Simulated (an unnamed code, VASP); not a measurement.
# Cross-check of GaAs between VASP and the unnamed code

Wanted: the spread between two codes on one cell, functional and k mesh.

Main program and level: unnamed code; plane waves, with VASP 6.6.1 beside it; zone-centre phonons at LDA.

**1. The starting structure**

It takes space group F-43m (No. 216, cubic). Conventional cell: a = 5.609 Å, b = 5.609 Å, c = 5.609 Å, α = 90.00°, β = 90.00°, γ = 90.00°. Nearest to As lie 4 Ga at 2.43 Å. Nearest to Ga lie 4 As at 2.43 Å. Farther neighbours are not listed.

**2. The unnamed code: zone-centre phonons, LDA**

The unnamed code runs on its default PAW (the set named soft_2) files.

Second derivatives magnify differences that forces hide, and they need a tight electronic threshold.

File input.yaml:

```yaml
crystal:
  lattice:
    - [0.0, 2.8047129465, 2.8047129465]
    - [2.8047129465, 0.0, 2.8047129465]
    - [2.8047129465, 2.8047129465, 0.0]
  atoms:
    - { symbol: As, position: [0.75, 0.75, 0.75] }
    - { symbol: Ga, position: [0.0, 0.0, 0.0] }
hamiltonian:
  xc: lda
  pseudopotentials: { kind: paw }
kpoints:
  mp_grid: { grid: [10, 10, 10] }
scf:
  occupations: { method: gaussian, width: 0.03 }
phonons:
  method: dfpt
  qpoints: [[0, 0, 0]]
```

Command:

```console
> dft run input.yaml --threads 4 --pin off --max-ram 9216MiB --backend cpu --events-out ev --progress --plain --runs-dir out
```

Numbers of over 12 decimals in the logs are rounded to 6 here.

What it wrote:

```text
zone centre: on kpoints.mp_grid the ground state, and the responses unless they are solved on pairs of k-points, stand on 102 of the mesh's 1000 k-points, reduced under 8 symmetry operations, with k and −k counted as one. Each operation leaves every solved displacement unchanged or reverses it
Engine: dft, aarch64-unknown-linux-gnu
Pseudopotentials: kind: paw
Pseudopotential: As, paw, valence charge 15, recommended cutoff 420 eV (normal), As.paw
Pseudopotential: Ga, paw, valence charge 13, recommended cutoff 420 eV (normal), Ga.paw
Functional definition: SPW92
  exchange = slater_x
  correlation = pw_c
Crystal: 2 atoms, lattice volume = 44.126 Å³
Basis set: ecut = 420 eV, 869 PW (Γ), exchange–correlation on 54×54×54 points (8 copies of the dense FFT grid, shifted against one another)
Bands: 18, of which v1, the nominal top of the filled ones, is band 14 counted from 1 (13 counted from 0)
Symmetry: 24 space group operations
k-points: 102 of 1000 (irreducible under 8 space group operations, time reversal used)
Non-local potential: As, projectors of the file, l = 0: 2, l = 1: 2, l = 2: 3, l = 3: 1
Non-local potential: Ga, projectors of the file, l = 0: 2, l = 1: 2, l = 2: 3, l = 3: 1
PAW form: soft (Blöchl's): semilocal exchange-correlation on the pseudo side does not see the compensation charge
PAW frozen core: As, regenerated for the run's functional, and the local potential with it (the file was generated under x = pbe(κ = 0.804, μ = 0.219515), c = pbe(β = 0.066725))
PAW frozen core: Ga, regenerated for the run's functional, and the local potential with it (the file was generated under x = pbe(κ = 0.804, μ = 0.219515), c = pbe(β = 0.066725))
PAW one-centre angular grid: As, 590 points (default); XC on 64 Gauss nodes
PAW one-centre angular grid: Ga, 590 points (default); XC on 64 Gauss nodes
Initial density: superposition of atomic densities (neutral atoms: chi_scale 0, normalization atom), corrected by the library's trained network
Initial wavefunctions: pseudopotential atomic-orbital guess
Functional: x = slater, c = lda
SCF iter   1: F=—  HF=-8481.299476 eV  |F-HF|=—  |Δ(HF+E_count)|=         —  Δρ=5.18e-3  dr2=7.65e-3  ethr=1.77e-3  ⟨swp⟩=6.0  Hψ=8706  notcnv=0
preconditioner: auto → none  [insulator: Δε(μ)=0.435 eV  Ē_g=15.581 eV  σ=0.030 eV  W_gap=1.00  n_scr=14 (ndim 8)  ℏωp=23.7 eV  f_vac=0.080  D(μ)=0.00/eV (n_scr^D=0)  ε∞_Penn≈3.3]
SCF iter   2: F=—  HF=-8481.296563 eV  |F-HF|=—  |Δ(HF+E_count)|=   2.91e-3  Δρ=2.55e-3  dr2=1.07e-3  ethr=2.73e-5  ⟨swp⟩=2.5  Hψ=3956  notcnv=0
SCF iter   3: F=—  HF=-8481.296495 eV  |F-HF|=—  |Δ(HF+E_count)|=   6.73e-5  Δρ=7.04e-4  dr2=1.87e-4  ethr=3.81e-6  ⟨swp⟩=2.0  Hψ=2703  notcnv=0
SCF iter   4: F=—  HF=-8481.296418 eV  |F-HF|=—  |Δ(HF+E_count)|=   7.77e-5  Δρ=2.64e-4  dr2=1.32e-5  ethr=6.68e-7  ⟨swp⟩=2.0  Hψ=2750  notcnv=0
SCF iter   5: F=—  HF=-8481.296416 eV  |F-HF|=—  |Δ(HF+E_count)|=   1.51e-6  Δρ=1.51e-5  dr2=9.42e-8  ethr=4.73e-8  ⟨swp⟩=2.0  Hψ=2384  notcnv=0
SCF iter   6: F=—  HF=-8481.296415 eV  |F-HF|=—  |Δ(HF+E_count)|=   1.57e-6  Δρ=4.38e-6  dr2=4.36e-9  ethr=3.36e-10  ⟨swp⟩=2.0  Hψ=2789  notcnv=0
SCF iter   7: F=—  HF=-8481.296415 eV  |F-HF|=—  |Δ(HF+E_count)|=   1.27e-9  Δρ=5.67e-7  dr2=7.97e-11  ethr=1.56e-11  ⟨swp⟩=2.8  Hψ=3711  notcnv=0
SCF iter   8: F=—  HF=-8481.296415 eV  |F-HF|=—  |Δ(HF+E_count)|=  1.27e-11  Δρ=1.03e-7  dr2=3.58e-12  ethr=1.00e-12  ⟨swp⟩=5.6  Hψ=8385  notcnv=0
SCF iter   9: F=-8481.296415 eV  HF=-8481.296415 eV  |F-HF|=3.64e-12  |Δ(HF+E_count)|=  9.09e-12  Δρ=5.03e-8  dr2=5.17e-13  ethr=1.00e-12  ⟨swp⟩=5.0  Hψ=7826  notcnv=0
SCF 1 converged in 9 iterations: F = -8481.296415 eV  dr2 = 5.17e-13
  greatest PAW one-centre occupation: 0.999 electrons in one spin orbital (limit 2), on the As atom at site 0 (counted from 0), in its partial waves of l = 2
DFPT response loops at Γ: preconditioner auto → none (the input reference at scf.mixing.eps_inf says where Resta's filter doesn't serve); β = 0.50; Broyden in place of MSR1
SCF converged after 9 iterations
Free energy (F): -8481.296415 eV
Harris-Foulkes:  -8481.296415 eV  (|F-HF|=3.64e-12)
Internal energy: -8481.296415 eV  (E = F + TS)
E sigma→0 (E₀):  -8481.296415 eV
Fermi energy:    8.425229 eV
--- Per-component energies (eV) ---
  E_band       = -316.097235
  E_kinetic    = 220.847501
  E_local      = -3892.503317  (includes V_loc(G=0)·N_el)
  E_nonlocal   = -238.583982
  E_hartree    = 1960.098277
  E_xc         = -148.273429
  E_vxc        = -138.844399  (∫ρ·V_xc dr)
  E_paw        = -3666.656751  (= ΣΔE_a)
  E_vpaw       = -187.209539  (= ΣTr[D̂ρ^β])
  E_aug_tail   = -0.000103  (compensation charges beyond the density's cutoff)
  E_ewald      = -2720.028320
  E_core_change = 3.803710  (= ΣΔE_core)
  E_smearing   = -0.000000  (= −TS)
  E_closure    = 0.000000  (closes the sum)
  Σ components = -8481.296415   (vs F -8481.296415, Δ=0.00e0)
--- Band table (eV; the first three rows and the last of 102) ---
  k-point 0: bands = [... 10 lower, -4.7606, 8.1934, 8.1934, 8.1934, 8.6549, 11.8876, 11.8876, 11.8876]
  k-point 1: bands = [... 10 lower, -4.6392, 6.6309, 8.0275, 8.0275, 9.6385, 12.1307, 12.1307, 12.1380]
  k-point 2: bands = [... 10 lower, -4.2906, 4.8068, 7.6721, 7.6721, 9.7160, 12.6014, 12.6014, 13.3257]
  k-point 101: bands = [... 10 lower, -2.1081, 1.3851, 4.6013, 4.7727, 12.0299, 12.2141, 14.4798, 14.8594]
--- Phonons (Γ-DFPT): 2 representative perturbations + reference, on 102 of 1000 k-points (Σ response iterations 6) ---
  k mesh reduced under 8 symmetry operations, with k and −k counted as one. Each operation leaves every solved displacement unchanged or reverses it
  ASR residual: 2.438e-5 → 0.000e0 eV/Å²; symmetrization residual: 1.432e-6 eV/Å²
  ASR residual per site (eV/Å²): 2.44e-5 1.02e-5
  Γ frequencies (cm⁻¹): 0.00 0.00 0.00 267.68 267.68 267.68
  non-analytic LO–TO correction: not included (Born effective charges unavailable; polar crystals: no LO–TO splitting at Γ)
--- Phonons (arbitrary-q DFPT): 1 explicit q-point ---
  q = [0, 0, 0] (of the zone-centre solve; hermiticity 3.01e-7, symmetrization 3.85e-13): -0.00 0.00 0.00 267.68 267.68 267.68
  sum rule: each row above includes the acoustic sum rule's correction from the zone centre's row sums; it moved no ω² by more than (0.30 cm⁻¹)²
```

Elapsed: 7.5 s, on 4 threads of Arm Neoverse V2, shared host; peak memory 0.54 GiB; 27 s of CPU time.

**3. VASP: zone-centre phonons, LDA**

The same cell, functional (in two slightly different forms), mesh and smearing now go to VASP, with its own data sets and cutoff.

Lines of VASP's logs that name or quote its potential files are left out.

File INCAR:

```
SYSTEM = GaAs
PREC = Accurate
ENCUT = 450
EDIFF = 1E-08
NELM = 100
ISMEAR = 0
SIGMA = 0.03
LREAL = .FALSE.
ALGO = Normal
GGA = CA
NBANDS = 15
LORBIT = 11
LWAVE = .FALSE.
LCHARG = .FALSE.
KPAR = 4
IBRION = 6
NFREE = 2
POTIM = 0.015
NSW = 1
ISIF = 2
```

File POSCAR:

```
GaAs
1.0
    0.0000000000      2.8047129465      2.8047129465
    2.8047129465      0.0000000000      2.8047129465
    2.8047129465      2.8047129465      0.0000000000
As Ga
1 1
Direct
    0.7500000000      0.7500000000      0.7500000000
    0.0000000000      0.0000000000      0.0000000000
```

File KPOINTS:

```
Automatic mesh
0
Gamma
10 10 10
0 0 0
```

PAW data sets: As and Ga_d (LDA family, release 64).

Command:

```console
> mpirun -np 4 vasp_std
```

What it wrote:

```text
[banner, memory and clock lines left out]
running    4 mpi-ranks, on    1 nodes
 distrk:  each k-point on    1 cores,    4 groups
 distr:  one band on    1 cores,    1 groups

 POSCAR found type information on POSCAR AsGa
 POSCAR found :  2 types and       2 ions
 LDA part: xc-table for (Slater(with rela. corr.)+CA(PZ))
 , standard interpolation
 POSCAR, INCAR and KPOINTS ok, starting setup
 FFT: planning ... GRIDC
 FFT: planning ... GRID_SOFT
 FFT: planning ... GRID
 WAVECAR not read
 entering main loop
       N       E                     dE             d eps       ncg     rms          rms(c)
DAV:   1     0.774864416343E+02    0.77486E+02   -0.85241E+03  1448   0.153E+03
DAV:   2    -0.386163867693E+01   -0.81348E+02   -0.77604E+02  1606   0.296E+02
DAV:   3    -0.978396475182E+01   -0.59223E+01   -0.58996E+01  1697   0.664E+01
DAV:   4    -0.987318747057E+01   -0.89223E-01   -0.89208E-01  1698   0.908E+00
DAV:   5    -0.987459774998E+01   -0.14103E-02   -0.14103E-02  1774   0.103E+00    0.306E+00
DAV:   6    -0.968637004512E+01    0.18823E+00   -0.22982E-01  2192   0.881E+00    0.180E+00
DAV:   7    -0.964396481331E+01    0.42405E-01   -0.66868E-02  1984   0.201E+00    0.525E-01
DAV:   8    -0.964077501914E+01    0.31898E-02   -0.90683E-03  1788   0.110E+00    0.108E-01
DAV:   9    -0.964074585584E+01    0.29163E-04   -0.71235E-04  1719   0.338E-01    0.423E-02
DAV:  10    -0.964075076155E+01   -0.49057E-05   -0.40507E-05  2234   0.683E-02    0.222E-02
DAV:  11    -0.964075556842E+01   -0.48069E-05   -0.65105E-06  1564   0.397E-02    0.240E-03
DAV:  12    -0.964075546006E+01    0.10836E-06   -0.46248E-07  2103   0.961E-03    0.191E-03
DAV:  13    -0.964075546118E+01   -0.11223E-08   -0.66626E-08  1725   0.206E-03
   1 F= -.96407555E+01 E0= -.96407555E+01  d E =-.347540E-11
[...]
2 F= -.96396715E+01 E0= -.96396715E+01  d E =-.150446E-17
[...]
3 F= -.96396715E+01 E0= -.96396715E+01  d E =-.364264E-16
[...]
4 F= -.96396764E+01 E0= -.96396764E+01  d E =-.509671E-16
 Finite differences progress:
  Degree of freedom:   2/  2
  Displacement:        1/  2
  Total:               3/  4
 bond charge predicted
       N       E                     dE             d eps       ncg     rms          rms(c)
DAV:   1    -0.963650758946E+01    0.31688E-02   -0.21183E+00  5292   0.992E+00    0.723E-02
DAV:   2    -0.963963227787E+01   -0.31247E-02   -0.31599E-02  6681   0.141E+00    0.441E-02
DAV:   3    -0.963967754038E+01   -0.45263E-04   -0.84542E-04  7138   0.242E-01    0.152E-02
DAV:   4    -0.963967635773E+01    0.11827E-05   -0.19680E-05  6702   0.364E-02    0.392E-03
DAV:   5    -0.963967639092E+01   -0.33194E-07   -0.10237E-06  5885   0.885E-03    0.924E-04
DAV:   6    -0.963967639471E+01   -0.37890E-08   -0.70312E-08  6761   0.209E-03
   5 F= -.96396764E+01 E0= -.96396764E+01  d E =-.528807E-16
 Finite differences progress:
  Degree of freedom:   2/  2
  Displacement:        2/  2
  Total:               4/  4
```

OUTCAR, selected parts (step 3):

```text
ion  position               nearest neighbor table
   1  0.750  0.750  0.750-   2 2.43   2 2.43   2 2.43   2 2.43
   2  0.000  0.000  0.000-   1 2.43   1 2.43   1 2.43   1 2.43

  LATTYP: Found a face centered cubic cell.
 ALAT       =     5.6094258930

 Subroutine GETGRP returns: Found 24 space group operations
 (whereof 24 operations were pure point group operations)

The static configuration has the point symmetry T_d .

 Found     47 irreducible k-points:

   k-points           NKPTS =     47   k-points in BZ     NKDIM =     47   number of bands    NBANDS=     15

   dimension x,y,z NGX =    28 NGY =   28 NGZ =   28
   dimension x,y,z NGXF=    56 NGYF=   56 NGZF=   56

   ENCUT  =  450.0 eV  33.07 Ry    5.75 a.u.   6.86  6.86  6.86*2*pi/ulx,y,z

   NELECT =      18.0000    total number of electrons

 k-points in reciprocal lattice and weights: Automatic mesh
   0.00000000  0.00000000  0.00000000       0.001
   0.10000000  0.00000000  0.00000000       0.008
   0.20000000  0.00000000  0.00000000       0.008
   0.30000000  0.00000000  0.00000000       0.008
   0.40000000  0.00000000  0.00000000       0.008
   0.50000000  0.00000000  0.00000000       0.004
   0.10000000  0.10000000  0.00000000       0.006
   0.20000000  0.10000000  0.00000000       0.024
   0.30000000  0.10000000  0.00000000       0.024
[...]
-0.30000000  0.40000000  0.20000000       0.024
  -0.30000000  0.50000000  0.20000000       0.012

 average (electrostatic) potential at core
       1 -53.5811       2 -67.3263

 E-fermi :   4.2292

 k-point     1 :       0.0000    0.0000    0.0000
  band No.  band energies     occupation
    ...
      5     -10.8608      2.00000
      6      -8.9076      2.00000
      7       3.9808      2.00000
      8       4.0288      2.00000
      9       4.0748      2.00000
     10       4.5387      0.00000
     11       7.6766      0.00000
     12       7.7076      0.00000
     13       7.7409      0.00000
     14      11.4479      0.00000
    ...

 k-point     2 :       0.1000    0.0000    0.0000
  band No.  band energies     occupation
    ...
      5     -10.8609      2.00000
      6      -8.7860      2.00000
      7       2.4564      2.00000
      8       3.8445      2.00000
      9       3.9054      2.00000
     10       5.5061      0.00000
     11       7.9217      0.00000
     12       7.9518      0.00000
     13       7.9912      0.00000
     14      12.1235      0.00000
    ...

 k-point     3 :       0.2000    0.0000    0.0000
  band No.  band energies     occupation
    ...
      5     -10.8609      2.00000
      6      -8.4361      2.00000
      7       0.6272      2.00000
      8       3.4838      2.00000
      9       3.5447      2.00000
     10       5.5875      0.00000
     11       8.3924      0.00000
     12       8.4569      0.00000
     13       9.1627      0.00000
     14      12.9583      0.00000
    ...

  Total       -0.0037833     -0.0012244     -0.0012244      0.0000000      0.1148939      0.0000000
  in kB       -0.1373670     -0.0444554     -0.0444554      0.0000000      4.1716942      0.0000000
  external PRESSURE =      -0.0754259 kB  Pullay stress =       0.0000000 kB

  energy-cutoff  :      450.00
  volume of cell :       44.13
      direct lattice vectors                 reciprocal lattice vectors
     0.000000000  2.804712947  2.804712947    -0.178271363  0.178271363  0.178271363
     2.804712947  0.000000000  2.804712947     0.178271363 -0.178271363  0.178271363
     2.804712947  2.804712947  0.000000000     0.178271363  0.178271363 -0.178271363

 POSITION                                       TOTAL-FORCE (eV/Angst)
 -----------------------------------------------------------------------------------
      4.20707      4.20707      4.20707        -0.144267      0.000000      0.000000
     -0.01500      0.00000      0.00000         0.144267     -0.000000     -0.000000
 -----------------------------------------------------------------------------------
    total drift:                               -0.000732     -0.000001     -0.000001

  FREE ENERGIE OF THE ION-ELECTRON SYSTEM (eV)
  ---------------------------------------------------
  free  energy   TOTEN  =        -9.6396763947 eV

  energy  without entropy=       -9.6396763947  energy(sigma->0) =       -9.63967639

 Eigenvectors and eigenvalues of the dynamical matrix
 ----------------------------------------------------

   1 f  =    8.071766 THz    50.716404 2PiTHz  269.245144 cm-1    33.382128 meV
             X         Y         Z           dx          dy          dz
      4.207069  4.207069  4.207069     0.015366    0.124784    0.683230
      0.000000  0.000000  0.000000    -0.015910   -0.129202   -0.707420

   2 f  =    8.071766 THz    50.716404 2PiTHz  269.245144 cm-1    33.382128 meV
             X         Y         Z           dx          dy          dz
      4.207069  4.207069  4.207069     0.067395   -0.680440    0.122758
      0.000000  0.000000  0.000000    -0.069781    0.704532   -0.127105

   3 f  =    8.071766 THz    50.716404 2PiTHz  269.245144 cm-1    33.382128 meV
             X         Y         Z           dx          dy          dz
      4.207069  4.207069  4.207069    -0.691254   -0.063567    0.027156
      0.000000  0.000000  0.000000     0.715729    0.065817   -0.028118

   4 f/i=    0.004699 THz     0.029524 2PiTHz    0.156736 cm-1     0.019433 meV
             X         Y         Z           dx          dy          dz
      4.207069  4.207069  4.207069    -0.007559    0.071615    0.715684
      0.000000  0.000000  0.000000    -0.007300    0.069166    0.691211

   5 f/i=    0.004699 THz     0.029524 2PiTHz    0.156736 cm-1     0.019433 meV
             X         Y         Z           dx          dy          dz
      4.207069  4.207069  4.207069    -0.520168    0.493762   -0.054902
      0.000000  0.000000  0.000000    -0.502381    0.476878   -0.053024

   6 f/i=    0.004699 THz     0.029524 2PiTHz    0.156736 cm-1     0.019433 meV
             X         Y         Z           dx          dy          dz
      4.207069  4.207069  4.207069     0.496748    0.518131   -0.046600
      0.000000  0.000000  0.000000     0.479761    0.500414   -0.045007

 ELASTIC MODULI CONTR FROM IONIC RELAXATION (kBar)
 Direction    XX          YY          ZZ          XY          YZ          ZX
 --------------------------------------------------------------------------------
 XX          -0.0000      0.0000      0.0000     -0.0000      0.0000      0.0000
 YY           0.0000     -0.0000      0.0000     -0.0000     -0.0000     -0.0000
 ZZ           0.0000      0.0000     -0.0000      0.0000     -0.0000      0.0000
 XY          -0.0000     -0.0000      0.0000   -220.8536      0.0000      0.0000
 YZ           0.0000     -0.0000     -0.0000      0.0000   -220.8536      0.0000
 ZX           0.0000     -0.0000      0.0000      0.0000      0.0000   -220.8536
 --------------------------------------------------------------------------------

 total charge
# of ion       s       p       d       tot
------------------------------------------
    1        1.216   1.611   0.033   2.860
    2        0.895   0.829   9.997  11.721
--------------------------------------------------
tot          2.111   2.440  10.030  14.582

[... 3 further parts left out ...]
```

CONTCAR:

```
GaAs
   1.00000000000000
     0.0000000000000000    2.8047129465000000    2.8047129465000000
     2.8047129465000000    0.0000000000000000    2.8047129465000000
     2.8047129465000000    2.8047129465000000    0.0000000000000000
  As              Ga
     1     1
Direct
     0.7500000000000000    0.7500000000000000    0.7500000000000000
     0.0026740704460894   -0.0026740704460894   -0.0026740704460894
```

The last energy, forces, stress and levels in OUTCAR belong to the last displaced cell, not to the cell of POSCAR.

**4. Side by side**

Known differences besides the PAW data sets themselves: the two LDA forms differ slightly; the data sets hold 28 valence electrons in the unnamed code (default PAW (the set named soft_2) files) and 18 in VASP; the cutoff is 420 eV in the unnamed code and 450 eV in VASP; the unnamed code makes its cores anew for this functional, VASP keeps those of its LDA data sets; VASP uses finite displacements, the unnamed code perturbation theory. Total energies have different zeros and are not compared.

Both answers:

| quantity | unnamed code | VASP | difference |
| --- | --- | --- | --- |
| mode 4 to 6 (cm⁻¹) | 267.7 | 269.2 | -0.58 % |

**5. Summary of results**

| Property | Result |
| --- | --- |
| difference in mode 4 to 6 (zone-centre phonons, LDA) | -0.58 % |

The difference in mode 4 to 6 is -0.58 % (zone-centre phonons, LDA), within the 3 % picked in this series as the mark of a large difference. 1 further run on this material is not shown. How closely two codes agree says nothing of how well the functional describes the real material.

[Lines on the potential files, build, host, timing and source positions are cut from VASP's logs without a mark.]

[Logs are printed without paths, hosts, clocks, repeated set-up lines and the standing remarks that a program may print on its own settings, such as how far it seeks lower states.]

[Hosts, paths, dates, database ids (printed as entryN), source tags and the programs' standing remarks are cut or masked in the printed files.]
